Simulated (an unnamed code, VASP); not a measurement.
**BN: VASP beside the unnamed code**

Wanted: the spread between two codes on one cell, functional and k mesh. The cell is taken from a series of runs on this material, whose earlier steps may have relaxed, scaled, displaced or heated it; both programs get it as it stands.

Program: the unnamed code. Level of theory: plane waves, with VASP 6.6.1 beside it; PBE. Results are calculated unless marked as measured.

## 1. Starting point

It takes space group I-4m2 (No. 119, tetragonal). Conventional cell: a = 2.547 Å, b = 2.547 Å, c = 3.769 Å, α = 90.00°, β = 90.00°, γ = 90.00°. B has 4 N at 1.58 Å nearest. N has 4 B at 1.58 Å nearest. Farther neighbours and most contacts between anions are not listed.

## 2. VASP: zone-centre phonons, PBE

Second derivatives magnify differences that forces hide, and they need a tight electronic threshold.

Lines of VASP's logs that name or quote its potential files are left out.

Input file INCAR:

```
SYSTEM = BN
PREC = Accurate
ENCUT = 600
EDIFF = 1E-08
NELM = 120
ISMEAR = 0
SIGMA = 0.01
LREAL = .FALSE.
ALGO = Normal
GGA = PE
NBANDS = 10
LORBIT = 11
LWAVE = .FALSE.
LCHARG = .FALSE.
ISIF = 2
IBRION = 8
LEPSILON = .TRUE.
LASPH = .TRUE.
GGA_COMPAT = .FALSE.
EFERMI = MIDGAP
KPAR = 2
```

Input file POSCAR:

```
BN
1.0
    0.0000000000      1.8010536726      1.8845245416
    1.8010536726      0.0000000000      1.8845245416
    1.8010536726      1.8010536726      0.0000000000
B N
1 1
Direct
    0.0000000000      0.0000000000      0.0000000000
    0.2500000000      0.2500000000      0.2500000000
```

Input file KPOINTS:

```
Automatic mesh
0
Gamma
12 12 12
0 0 0
```

PAW data sets: B and N (PBE family, release 64).

Command:

```sh
$ mpirun -np 2 vasp_std
```

Numbers of over 12 decimals in the logs are rounded to 6 here.

What it wrote:

```text
[banner, memory and clock lines left out]
running    2 mpi-ranks, on    1 nodes
 distrk:  each k-point on    1 cores,    2 groups
 distr:  one band on    1 cores,    1 groups

 POSCAR found type information on POSCAR B N
 POSCAR found :  2 types and       2 ions
 LDA part: xc-table for (Slater+PW92), standard interpolation
 POSCAR, INCAR and KPOINTS ok, starting setup
 FFT: planning ... GRIDC
 FFT: planning ... GRID_SOFT
 FFT: planning ... GRID
 WAVECAR not read
 entering main loop
       N       E                     dE             d eps       ncg     rms          rms(c)
DAV:   1     0.155226952607E+02    0.15523E+02   -0.54727E+03  3284   0.898E+02
DAV:   2    -0.176656077269E+02   -0.33188E+02   -0.32234E+02  3930   0.196E+02
DAV:   3    -0.183266601377E+02   -0.66105E+00   -0.65983E+00  3854   0.247E+01
DAV:   4    -0.183277066600E+02   -0.10465E-02   -0.10465E-02  3640   0.102E+00
DAV:   5    -0.183277076940E+02   -0.10341E-05   -0.10341E-05  3742   0.333E-02    0.649E+00
DAV:   6    -0.174877556809E+02    0.83995E+00   -0.31201E+00  4192   0.114E+01    0.313E+00
DAV:   7    -0.174263934129E+02    0.61362E-01   -0.81789E-02  3542   0.261E+00    0.185E+00
DAV:   8    -0.174131491882E+02    0.13244E-01   -0.35799E-02  3738   0.148E+00    0.176E-01
DAV:   9    -0.174133304368E+02   -0.18125E-03   -0.86370E-04  3510   0.268E-01    0.757E-02
DAV:  10    -0.174134134146E+02   -0.82978E-04   -0.12037E-04  3550   0.106E-01    0.146E-02
DAV:  11    -0.174134187182E+02   -0.53036E-05   -0.95856E-06  3826   0.271E-02    0.957E-03
DAV:  12    -0.174134187482E+02   -0.30037E-07   -0.17781E-06  3698   0.101E-02    0.644E-04
DAV:  13    -0.174134187433E+02    0.49576E-08   -0.27828E-08  3646   0.175E-03
   1 F= -.17413419E+02 E0= -.17413419E+02  d E =0.000000E+00
 Linear response reoptimize wavefunctions to high precision
DAV:   1    -0.174134187621E+02   -0.18827E-07   -0.35225E-09  3580   0.534E-04
DAV:   2    -0.174134187621E+02    0.11596E-10   -0.16717E-11  2024   0.486E-05
 Linear response G [H, r] |phi>, progress :
  Direction:   1
       N       E                     dE             d eps       ncg     rms
RMM:   1    -0.345532424424E+02   -0.34553E+02   -0.84096E-01  7542   0.546E+01
RMM:   2    -0.308137304213E+02    0.37395E+01   -0.10286E+00  5168   0.114E+01
RMM:   3    -0.308307675994E+02   -0.17037E-01    0.37982E-04  5499   0.537E-01
RMM:   4    -0.308312233007E+02   -0.45570E-03    0.36092E-04  5805   0.361E-02
RMM:   5    -0.308312589856E+02   -0.35685E-04    0.25551E-05  5664   0.304E-03
RMM:   6    -0.308312613379E+02   -0.23523E-05    0.22318E-06  5057   0.416E-04
RMM:   7    -0.308312615689E+02   -0.23094E-06   -0.83887E-08  4144   0.222E-04
RMM:   8    -0.308312615656E+02    0.32689E-08   -0.76438E-08  3970   0.210E-04
 Linear response G [H, r] |phi>, progress :
  Direction:   2
       N       E                     dE             d eps       ncg     rms
RMM:   1    -0.294360544232E+02   -0.29436E+02    0.31529E+01  7490   0.529E+01
RMM:   2    -0.282179820668E+02    0.12181E+01   -0.86991E-01  5154   0.104E+01
RMM:   3    -0.282332676903E+02   -0.15286E-01   -0.32957E-04  5495   0.516E-01
RMM:   4    -0.282336858604E+02   -0.41817E-03    0.34170E-04  5875   0.357E-02
RMM:   5    -0.282337199497E+02   -0.34089E-04    0.24551E-05  5665   0.317E-03
RMM:   6    -0.282337222186E+02   -0.22689E-05    0.21435E-06  5062   0.427E-04
RMM:   7    -0.282337224469E+02   -0.22830E-06   -0.15205E-07  4186   0.217E-04
RMM:   8    -0.282337224394E+02    0.75266E-08   -0.12959E-07  4017   0.202E-04
RMM:   9    -0.282337224395E+02   -0.85571E-10   -0.12639E-07  3945   0.202E-04
RMM:  10    -0.282337224394E+02    0.68983E-10   -0.10248E-07  3576   0.202E-04
 Linear response G [H, r] |phi>, progress :
  Direction:   3
       N       E                     dE             d eps       ncg     rms
RMM:   1    -0.314187182724E+02   -0.31419E+02    0.15387E+01  7367   0.531E+01
RMM:   2    -0.294942735527E+02    0.19244E+01   -0.10116E+00  5153   0.106E+01
RMM:   3    -0.295012813984E+02   -0.70078E-02   -0.38662E-03  5459   0.516E-01
RMM:   4    -0.295013404218E+02   -0.59023E-04    0.19642E-05  5761   0.351E-02
RMM:   5    -0.295013443247E+02   -0.39028E-05    0.82911E-07  5608   0.293E-03
RMM:   6    -0.295013444245E+02   -0.99827E-07    0.54034E-08  5001   0.373E-04
RMM:   7    -0.295013444374E+02   -0.12893E-07   -0.67782E-08  4064   0.192E-04
RMM:   8    -0.295013444396E+02   -0.22478E-08   -0.71470E-08  3933   0.181E-04
 Linear response to external field (no local field effect), progress :
  Direction:   1
       N       E                     dE             d eps       ncg     rms          rms(c)
RMM:   1    -0.136510947049E+00   -0.13651E+00   -0.43031E-01  7360   0.214E+00
RMM:   2    -0.137396062835E+00   -0.88512E-03   -0.49161E-04  5278   0.208E-01
RMM:   3    -0.137397838642E+00   -0.17758E-05   -0.10187E-06  5398   0.901E-03
RMM:   4    -0.137397844996E+00   -0.63540E-08   -0.28459E-09  5309   0.522E-04
[...]
Direction:   2
       N       E                     dE             d eps       ncg     rms          rms(c)
RMM:   1    -0.109772346800E+00   -0.10977E+00   -0.32406E-01  7351   0.197E+00
RMM:   2    -0.110501308810E+00   -0.72896E-03   -0.41211E-04  5275   0.196E-01
RMM:   3    -0.110502871668E+00   -0.15629E-05   -0.90617E-07  5410   0.841E-03
[...]
dielectric tensor                  component  2 :     0.409     4.578     0.032
 Linear response to external field, progress :
  Direction:   3
       N       E                     dE             d eps       ncg     rms          rms(c)
RMM:   1    -0.131460963600E+00   -0.13146E+00   -0.41962E-01 12512   0.210E+00
RMM:   2    -0.132174293666E+00   -0.71333E-03   -0.43400E-04  9072   0.201E-01    0.630E-01
RMM:   3    -0.131307726185E+00    0.86657E-03   -0.98557E-04  9251   0.243E-01    0.379E-01
RMM:   4    -0.138507229344E+00   -0.71995E-02   -0.14682E-03  9231   0.305E-01    0.452E-02
RMM:   5    -0.139442276546E+00   -0.93505E-03   -0.24934E-05  9304   0.426E-02    0.480E-03
RMM:   6    -0.139478327588E+00   -0.36051E-04   -0.16902E-07  9487   0.408E-03    0.260E-03
RMM:   7    -0.139507259027E+00   -0.28931E-04   -0.13413E-07  9348   0.367E-03    0.166E-04
RMM:   8    -0.139507909989E+00   -0.65096E-06   -0.16925E-10  8290   0.113E-04    0.580E-05
RMM:   9    -0.139507988307E+00   -0.78318E-07   -0.14127E-10  7696   0.115E-04    0.352E-06
 change of polarisation eV/A/(eV/A) component  3 :     0.073     0.009     0.257
 dielectric tensor                  component  3 :     1.079     0.128     4.809
 Linear response DOF=           4
 Linear response progress:
  Degree of freedom:   1/  4
       N       E                     dE             d eps       ncg     rms          rms(c)
RMM:   1    -0.399687279284E-01   -0.39969E-01   -0.23991E-02 24341   0.141E+00
RMM:   2    -0.349734790543E-01    0.49952E-02   -0.87178E-04 14658   0.326E-01    0.127E-01
RMM:   3    -0.349650589215E-01    0.84201E-05   -0.58092E-05 15441   0.657E-02    0.727E-02
RMM:   4    -0.351789486511E-01   -0.21389E-03   -0.91133E-05 15430   0.793E-02    0.694E-03
RMM:   5    -0.351521532536E-01    0.26795E-04   -0.98515E-07 15765   0.104E-02    0.104E-03
RMM:   6    -0.351470838974E-01    0.50694E-05   -0.79195E-11 15880   0.118E-03    0.413E-04
RMM:   7    -0.351441882809E-01    0.28956E-05   -0.16397E-09 16002   0.683E-04    0.683E-05
RMM:   8    -0.351442552230E-01   -0.66942E-07    0.53584E-09 16078   0.851E-05    0.850E-06
RMM:   9    -0.351442236105E-01    0.31612E-07    0.45632E-09 16339   0.191E-05    0.271E-06
RMM:  10    -0.351442231740E-01    0.43648E-09    0.51719E-09 14766   0.113E-05    0.305E-07
 first order change of Fermi-energy  -0.24007E-04
 force on displaced ion       1 direction 1 : -22.581  -0.000   0.000
 Born effective charge ion    1 direction 1 :   1.887   0.000   0.000
 Linear response progress:
  Degree of freedom:   2/  4
       N       E                     dE             d eps       ncg     rms          rms(c)
RMM:   1    -0.400311860580E-01   -0.40031E-01   -0.15212E-02 13869   0.144E+00
RMM:   2    -0.356732522260E-01    0.43579E-02   -0.89111E-04  8618   0.322E-01    0.133E-01
RMM:   3    -0.356655677254E-01    0.76845E-05   -0.76204E-05  9010   0.721E-02    0.758E-02
RMM:   4    -0.359099437800E-01   -0.24438E-03   -0.10744E-04  8988   0.833E-02    0.807E-03
RMM:   5    -0.358898266929E-01    0.20117E-04   -0.12050E-06  9199   0.111E-02    0.117E-03
RMM:   6    -0.358844472361E-01    0.53795E-05   -0.46240E-09  9240   0.127E-03    0.473E-04
RMM:   7    -0.358810646415E-01    0.33826E-05   -0.38848E-09  9322   0.800E-04    0.704E-05
RMM:   8    -0.358811452962E-01   -0.80655E-07    0.19850E-10  9397   0.770E-05    0.121E-05
RMM:   9    -0.358810991537E-01    0.46142E-07   -0.40904E-10  9514   0.219E-05    0.247E-06
RMM:  10    -0.358810993681E-01   -0.21437E-09   -0.11771E-09  8630   0.108E-05    0.518E-07
 first order change of Fermi-energy  -0.42523E+01
 force on displaced ion       1 direction 3 :  -0.000  -0.000 -21.165
 Born effective charge ion    1 direction 3 :   0.000   0.000   2.017
 Linear response progress:
  Degree of freedom:   3/  4
       N       E                     dE             d eps       ncg     rms          rms(c)
RMM:   1    -0.231367169309E+00   -0.23137E+00    0.12303E-01 20079   0.335E+00
RMM:   2    -0.226643054690E+00    0.47241E-02   -0.25090E-03 14507   0.550E-01    0.210E-01
RMM:   3    -0.227790851976E+00   -0.11478E-02   -0.33562E-04 14219   0.148E-01    0.115E-01
RMM:   4    -0.229862726816E+00   -0.20719E-02   -0.32264E-04 13758   0.146E-01    0.241E-02
RMM:   5    -0.229928779674E+00   -0.66053E-04   -0.69375E-06 15884   0.290E-02    0.149E-03
RMM:   6    -0.229937130099E+00   -0.83504E-05   -0.51253E-08 15565   0.173E-03    0.592E-04
RMM:   7    -0.229931925986E+00    0.52041E-05   -0.80336E-09 16006   0.813E-04    0.540E-05
RMM:   8    -0.229932219520E+00   -0.29353E-06   -0.11898E-10 15060   0.761E-05    0.292E-05
RMM:   9    -0.229932137865E+00    0.81655E-07    0.24787E-11 16112   0.647E-05    0.319E-06
RMM:  10    -0.229932153126E+00   -0.15261E-07    0.19294E-10 15225   0.226E-05    0.841E-07
RMM:  11    -0.229932157943E+00   -0.48163E-08   -0.84071E-11 14211   0.215E-05    0.971E-08
 first order change of Fermi-energy   0.75013E-04
 force on displaced ion       2 direction 1 : -22.586   0.000   0.000
 Born effective charge ion    2 direction 1 :  -1.886   0.000   0.000
 Linear response progress:
  Degree of freedom:   4/  4
       N       E                     dE             d eps       ncg     rms          rms(c)
RMM:   1    -0.230165595124E+00   -0.23017E+00    0.14651E-01 11612   0.337E+00
RMM:   2    -0.226660996028E+00    0.35046E-02   -0.25193E-03  8507   0.547E-01    0.219E-01
RMM:   3    -0.227765826252E+00   -0.11048E-02   -0.37504E-04  8295   0.156E-01    0.119E-01
RMM:   4    -0.229860373842E+00   -0.20945E-02   -0.36128E-04  8053   0.155E-01    0.242E-02
RMM:   5    -0.229907252048E+00   -0.46878E-04   -0.76105E-06  9306   0.305E-02    0.149E-03
RMM:   6    -0.229917878427E+00   -0.10626E-04   -0.52790E-08  9058   0.184E-03    0.602E-04
RMM:   7    -0.229912595496E+00    0.52829E-05   -0.10129E-08  9361   0.818E-04    0.584E-05
RMM:   8    -0.229912848408E+00   -0.25291E-06   -0.35215E-09  8838   0.849E-05    0.302E-05
RMM:   9    -0.229912708510E+00    0.13990E-06   -0.35933E-09  9444   0.726E-05    0.322E-06
RMM:  10    -0.229912721874E+00   -0.13364E-07   -0.35117E-09  8972   0.283E-05    0.112E-06
RMM:  11    -0.229912728854E+00   -0.69802E-08   -0.34890E-09  8286   0.278E-05    0.152E-07
 first order change of Fermi-energy   0.42533E+01
 force on displaced ion       2 direction 3 :   0.000   0.000 -21.169
 Born effective charge ion    2 direction 3 :   0.000   0.000  -2.016
 Born effective charges drift removed
 Linear response finished
```

OUTCAR, selected parts (step 2):

```text
ion  position               nearest neighbor table
   1  0.000  0.000  0.000-   2 1.58   2 1.58   2 1.58   2 1.58
   2  0.250  0.250  0.250-   1 1.58   1 1.58   1 1.58   1 1.58

  LATTYP: Found a body centered tetragonal cell.
 ALAT       =     2.5470745304
 C/A-ratio  =     1.4797561038

 Subroutine GETGRP returns: Found  8 space group operations
 (whereof  8 operations were pure point group operations)

The static configuration has the point symmetry D_2d.

 Found    163 irreducible k-points:

   k-points           NKPTS =    163   k-points in BZ     NKDIM =    163   number of bands    NBANDS=     10

   dimension x,y,z NGX =    24 NGY =   24 NGZ =   20
   dimension x,y,z NGXF=    48 NGYF=   48 NGZF=   40

   ENCUT  =  600.0 eV  44.10 Ry    6.64 a.u.   5.21  5.21  5.09*2*pi/ulx,y,z

   NELECT =       8.0000    total number of electrons

 k-points in reciprocal lattice and weights: Automatic mesh
   0.00000000  0.00000000  0.00000000       0.001
   0.08333333  0.00000000  0.00000000       0.005
   0.16666667  0.00000000  0.00000000       0.005
   0.25000000  0.00000000  0.00000000       0.005
   0.33333333  0.00000000  0.00000000       0.005
   0.41666667  0.00000000  0.00000000       0.005
   0.50000000  0.00000000  0.00000000       0.002
   0.08333333  0.08333333  0.00000000       0.001
   0.16666667  0.08333333  0.00000000       0.005
[...]
-0.33333333  0.16666667  0.50000000       0.002
  -0.25000000  0.25000000  0.50000000       0.001

 average (electrostatic) potential at core
       1 -24.9595       2 -60.7855

  Total        0.0037137      0.0037137     -2.1838665      0.0000000     -0.0000000      0.0000000
  in kB        0.4866732      0.4866732   -286.1880980      0.0000000     -0.0000000      0.0000000
  external PRESSURE =     -95.0715839 kB  Pullay stress =       0.0000000 kB

  energy-cutoff  :      600.00
  volume of cell :       12.23
      direct lattice vectors                 reciprocal lattice vectors
     0.000000000  1.801053673  1.884524542    -0.277615269  0.277615269  0.265318911
     1.801053673  0.000000000  1.884524542     0.277615269 -0.277615269  0.265318911
     1.801053673  1.801053673  0.000000000     0.277615269  0.277615269 -0.265318911

 POSITION                                       TOTAL-FORCE (eV/Angst)
 -----------------------------------------------------------------------------------
      0.00000      0.00000      0.00000        -0.000000     -0.000000      0.000000
      0.90053      0.90053      0.94226         0.000000      0.000000      0.000000
 -----------------------------------------------------------------------------------
    total drift:                               -0.000001     -0.000001      0.000003

 MACROSCOPIC STATIC DIELECTRIC TENSOR (including local field effects in DFT)
 ------------------------------------------------------
           4.577937     0.000000     0.000000
           0.000000     4.577937     0.000000
           0.000000    -0.000000     4.809291
 ------------------------------------------------------

 PIEZOELECTRIC TENSOR (including local field effects)  for field in x, y, z        (C/m^2)
          XX          YY          ZZ          XY          YZ          ZX
  --------------------------------------------------------------------------------
  x     0.00000     0.00000     0.00000     0.00000    -1.04445     0.00000
  y     0.00000     0.00000     0.00000     0.00000     0.00000    -1.04445
  z     0.00000     0.00000     0.00000    -1.02528     0.00000     0.00000

 BORN EFFECTIVE CHARGES (including local field effects) (in |e|, cummulative output)
 ---------------------------------------------------------------------------------
 ion    1
    1     1.88665     0.00000     0.00000
    2     0.00000     1.88665     0.00000
    3     0.00000     0.00000     2.01637
 ion    2
    1    -1.88665     0.00000     0.00000
    2     0.00000    -1.88665     0.00000
    3     0.00000     0.00000    -2.01637

 Eigenvectors and eigenvalues of the dynamical matrix
 ----------------------------------------------------

   1 f  =   30.078725 THz   188.990204 2PiTHz 1003.318276 cm-1   124.395556 meV
             X         Y         Z           dx          dy          dz
      0.000000  0.000000  0.000000     0.000000    0.751154    0.000000
      0.900527  0.900527  0.942262     0.000000   -0.660128    0.000000

   2 f  =   30.078725 THz   188.990204 2PiTHz 1003.318276 cm-1   124.395556 meV
             X         Y         Z           dx          dy          dz
      0.000000  0.000000  0.000000     0.751154    0.000000    0.000000
      0.900527  0.900527  0.942262    -0.660128    0.000000    0.000000

   3 f  =   29.120254 THz   182.967951 2PiTHz  971.347113 cm-1   120.431639 meV
             X         Y         Z           dx          dy          dz
      0.000000  0.000000  0.000000     0.000000    0.000000    0.751161
      0.900527  0.900527  0.942262     0.000000    0.000000   -0.660119

   4 f/i=    0.001185 THz     0.007443 2PiTHz    0.039516 cm-1     0.004899 meV
             X         Y         Z           dx          dy          dz
      0.000000  0.000000  0.000000     0.000000    0.000000   -0.660119
      0.900527  0.900527  0.942262     0.000000    0.000000   -0.751161

   5 f/i=    0.001571 THz     0.009869 2PiTHz    0.052394 cm-1     0.006496 meV
             X         Y         Z           dx          dy          dz
      0.000000  0.000000  0.000000     0.000000   -0.660128    0.000000
      0.900527  0.900527  0.942262     0.000000   -0.751154    0.000000

   6 f/i=    0.001571 THz     0.009869 2PiTHz    0.052394 cm-1     0.006496 meV
             X         Y         Z           dx          dy          dz
      0.000000  0.000000  0.000000    -0.660128    0.000000    0.000000
      0.900527  0.900527  0.942262    -0.751154    0.000000    0.000000

 MACROSCOPIC STATIC DIELECTRIC TENSOR IONIC CONTRIBUTION
 ------------------------------------------------------
           2.332788     0.000000     0.000000
           0.000000     2.332788     0.000000
           0.000000     0.000000     2.842920
 ------------------------------------------------------

 ELASTIC MODULI CONTR FROM IONIC RELAXATION (kBar)
 Direction    XX          YY          ZZ          XY          YZ          ZX
 --------------------------------------------------------------------------------
 XX           0.0000      0.0000      0.0000      0.0000      0.0000      0.0000
 YY           0.0000      0.0000      0.0000      0.0000      0.0000      0.0000
 ZZ           0.0000      0.0000      0.0000      0.0000      0.0000      0.0000
 XY           0.0000      0.0000      0.0000     -0.1291      0.0000      0.0000
 YZ           0.0000      0.0000      0.0000      0.0000     -0.0139      0.0000
 ZX           0.0000      0.0000      0.0000      0.0000      0.0000     -0.2149
 --------------------------------------------------------------------------------

 PIEZOELECTRIC TENSOR IONIC CONTR  for field in x, y, z        (C/m^2)
          XX          YY          ZZ          XY          YZ          ZX
  --------------------------------------------------------------------------------
  x     0.00000     0.00000     0.00000     0.00000     0.00536     0.00000
  y     0.00000     0.00000     0.00000     0.00000     0.00000     0.02107
  z     0.00000     0.00000     0.00000    -0.01803     0.00000     0.00000
```

Energies printed during the response cycles are not total energies of the cell.

[end of part 1 of 2]

[Lines on the potential files, build, host, timing and source positions are cut from VASP's logs without a mark.]

[Logs are printed without paths, hosts, clocks, repeated set-up lines and the standing remarks that a program may print on its own settings, such as how far it seeks lower states.]

[Hosts, paths, dates, database ids (printed as entryN), source tags and the programs' standing remarks are cut or masked in the printed files.]

[VASP runs that did not converge can be left out without a line of their own.]
